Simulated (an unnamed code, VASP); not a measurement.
# Cross-check of P2Ru between VASP and the unnamed code, part 2 of 2

One calculation is typed for both programs; each brings its own data sets. How far apart do they land? The two relaxations start from unlike cells of this crystal (the structure described is the unnamed code's start), so only their ends are compared.

VASP 6.6.1 and the unnamed code.

So far: Set-up; the unnamed code: relaxation of cell and atoms, LDA; VASP: relaxation of cell and atoms, LDA.

## (3) VASP: relaxation of cell and atoms, LDA (continued)

Level of this step: LDA; plane waves and PAW (P, Ru_pv) (VASP).

Numbers of over 12 decimals in the logs are rounded to 6 here.

Parts of OUTCAR (step 3):

```text
ion  position               nearest neighbor table
   1  0.163  0.372  0.000-   2 2.23   5 2.32   6 2.35   6 2.35
   2  0.837  0.628  0.000-   1 2.23   5 2.32   6 2.35   6 2.35
   3  0.663  0.128  0.500-   4 2.23   6 2.32   5 2.35   5 2.35
   4  0.337  0.872  0.500-   3 2.23   6 2.32   5 2.35   5 2.35
   5  0.000  0.000  0.000-   1 2.32   2 2.32   3 2.35   4 2.35   3 2.35   4 2.35
   6  0.500  0.500  0.500-   3 2.32   4 2.32   1 2.35   2 2.35   1 2.35   2 2.35

  LATTYP: Found a simple orthorhombic cell.
 ALAT       =     2.8492514087
 B/A-ratio  =     1.7816207404
 C/A-ratio  =     2.0493022687

 Subroutine GETGRP returns: Found  8 space group operations
 (whereof  4 operations were pure point group operations)

The static configuration has the point symmetry C_2h.
 The point group associated with its full space group is D_2h.

 Found     45 irreducible k-points:

   k-points           NKPTS =     45   k-points in BZ     NKDIM =     45   number of bands    NBANDS=     30

   dimension x,y,z NGX =    40 NGY =   48 NGZ =   24
   dimension x,y,z NGXF=    80 NGYF=   96 NGZF=   48

   ENCUT  =  500.0 eV  36.75 Ry    6.06 a.u.   9.26 10.65  5.19*2*pi/ulx,y,z

   NELECT =      48.0000    total number of electrons

 k-points in reciprocal lattice and weights: Automatic mesh
   0.00000000  0.00000000  0.00000000       0.008
   0.25000000  0.00000000  0.00000000       0.016
   0.50000000  0.00000000  0.00000000       0.008
   0.00000000  0.25000000  0.00000000       0.016
   0.25000000  0.25000000  0.00000000       0.031
   0.50000000  0.25000000  0.00000000       0.016
   0.00000000  0.50000000  0.00000000       0.008
   0.25000000  0.50000000  0.00000000       0.016
   0.50000000  0.50000000  0.00000000       0.008
[...]
0.25000000  0.50000000  0.50000000       0.016
   0.50000000  0.50000000  0.50000000       0.008

 average (electrostatic) potential at core
       1 -79.6802       2 -79.6802       3 -79.6802       4 -79.6802       5 -69.6198
       6 -69.6198

 E-fermi :  10.1435

 k-point     1 :       0.0000    0.0000    0.0000
  band No.  band energies     occupation
    ...
     20       7.7889      2.00000
     21       8.6185      2.00000
     22       9.0454      2.00000
     23       9.3091      2.00000
     24       9.5884      2.00000
     25      11.5011      0.00000
     26      13.0765      0.00000
     27      13.4880      0.00000
     28      13.8839      0.00000
     29      14.6679      0.00000
    ...

 k-point     2 :       0.2500    0.0000    0.0000
  band No.  band energies     occupation
    ...
     20       7.9974      2.00000
     21       8.8782      2.00000
     22       9.0043      2.00000
     23       9.2537      2.00000
     24       9.5011      2.00000
     25      12.2322      0.00000
     26      13.0985      0.00000
     27      13.6288      0.00000
     28      14.3068      0.00000
     29      14.3688      0.00000
    ...

 k-point     3 :       0.5000    0.0000    0.0000
  band No.  band energies     occupation
    ...
     20       8.2596      2.00000
     21       8.8530      2.00000
     22       8.8530      2.00000
     23       9.3286      2.00000
     24       9.3286      2.00000
     25      13.7689      0.00000
     26      13.7689      0.00000
     27      13.8603      0.00000
     28      13.8603      0.00000
     29      14.8179      0.00000
    ...

  Total       -0.0040211     -0.0017312      0.0025283      0.0000000      0.0000000      0.0000000
  in kB       -0.0762709     -0.0328358      0.0479559      0.0000000      0.0000000      0.0000000
  external PRESSURE =      -0.0203836 kB  Pullay stress =       0.0000000 kB

  energy-cutoff  :      500.00
  volume of cell :       84.47
      direct lattice vectors                 reciprocal lattice vectors
     5.076691252  0.000000000  0.000000000     0.196978692  0.000000000  0.000000000
     0.000000000  5.839095939  0.000000000    -0.000000000  0.171259389  0.000000000
     0.000000000  0.000000000  2.849522403     0.000000000  0.000000000  0.350936002

 POSITION                                       TOTAL-FORCE (eV/Angst)
 -----------------------------------------------------------------------------------
      0.82531      2.17217      0.00000        -0.000473     -0.000972      0.000000
      4.25138      3.66692      0.00000         0.000473      0.000972     -0.000000
      3.36366      0.74738      1.42476        -0.000473      0.000972      0.000000
      1.71303      5.09172      1.42476         0.000473     -0.000972      0.000000
      0.00000      0.00000      0.00000         0.000000      0.000000      0.000000
      2.53835      2.91955      1.42476         0.000000      0.000000      0.000000
 -----------------------------------------------------------------------------------
    total drift:                                0.000000      0.000000     -0.000000

  FREE ENERGIE OF THE ION-ELECTRON SYSTEM (eV)
  ---------------------------------------------------
  free  energy   TOTEN  =       -49.7788968576 eV

  energy  without entropy=      -49.7788965833  energy(sigma->0) =      -49.77889672

 reached required accuracy - stopping structural energy minimisation

 total charge
# of ion       s       p       d       tot
------------------------------------------
    1        1.052   1.417   0.000   2.469
    2        1.052   1.417   0.000   2.469
    3        1.052   1.417   0.000   2.469
    4        1.052   1.417   0.000   2.469
    5        0.382   6.394   6.189  12.966
    6        0.382   6.394   6.189  12.966
--------------------------------------------------
tot          4.971  18.457  12.379  35.806

[... 3 further parts left out ...]
```

CONTCAR:

```
P2Ru
   1.00000000000000
     5.0766912521558671    0.0000000000000000    0.0000000000000000
     0.0000000000000000    5.8390959394580300    0.0000000000000000
     0.0000000000000000    0.0000000000000000    2.8495224032915965
  P               Ru
     4     2
Direct
     0.1625691813930215    0.3720048348648347    0.0000000000000000
     0.8374308186069785    0.6279951651351653    0.0000000000000000
     0.6625691813930215    0.1279951651351653    0.5000000000000000
     0.3374308186069785    0.8720048348648347    0.5000000000000000
     0.0000000000000000    0.0000000000000000    0.0000000000000000
     0.5000000000000000    0.5000000000000000    0.5000000000000000
```

## (4) Side by side

Known differences besides the potentials themselves: the data sets hold 52 valence electrons in the unnamed code (on its PAW soft_1 files) and 48 in VASP; the cutoff is 420 eV in the unnamed code and 500 eV in VASP; VASP's log shows a relativistic correction to its local exchange, the unnamed code's none; the unnamed code adds a Pulay correction to the stress that steers its cell, VASP none. Total energies have different zeros and are not compared.

Compared:

```tsv
quantity	unnamed code	VASP	difference
volume (Å³)	84.51	84.47	+0.05 %
edge a after relaxation, in the typed setting (Å)	5.078	5.077	+0.03 %
edge b after relaxation, in the typed setting (Å)	5.839	5.839	+0.00 %
edge c after relaxation, in the typed setting (Å)	2.850	2.849	+0.02 %
```

## (5) Results

* difference in volume (relaxation of cell and atoms, LDA): 0.052 %

In words: The difference in volume is 0.052 % (relaxation of cell and atoms, LDA), within the 1.2 % picked in this series as the mark of a large difference, as far as the stopping tolerances let one tell. The data sets hold unlike numbers of valence electrons (52 in the unnamed code and 48 in VASP), so part of the differences may come from the potentials. How closely two codes agree says nothing of how well the functional describes the real material.

Measured cost of the runs behind these results (cell relaxation, LDA, P2Ru, 6 atoms, k-mesh 4×4×8), on shared hosts:

| program | cutoff | hardware | wall time |
| --- | --- | --- | --- |
| VASP | 500 eV | 2 MPI ranks of Intel Xeon Platinum 8375C at 2.90GHz (Ice Lake) | not given |
| unnamed code | 420 eV | 1 × NVIDIA H100 80GB HBM3 (shared by up to 6 runs) with 2 threads of AMD EPYC 7R13 (Zen 3) | 11 s |

[Lines on the potential files, build, host, timing and source positions are cut from VASP's logs without a mark.]

[Logs are printed without paths, hosts, clocks, repeated set-up lines and the standing remarks that a program may print on its own settings, such as how far it seeks lower states.]

[Hosts, paths, dates, database ids (printed as entryN), source tags and the programs' standing remarks are cut or masked in the printed files.]

[VASP runs that did not converge can be left out without a line of their own.]
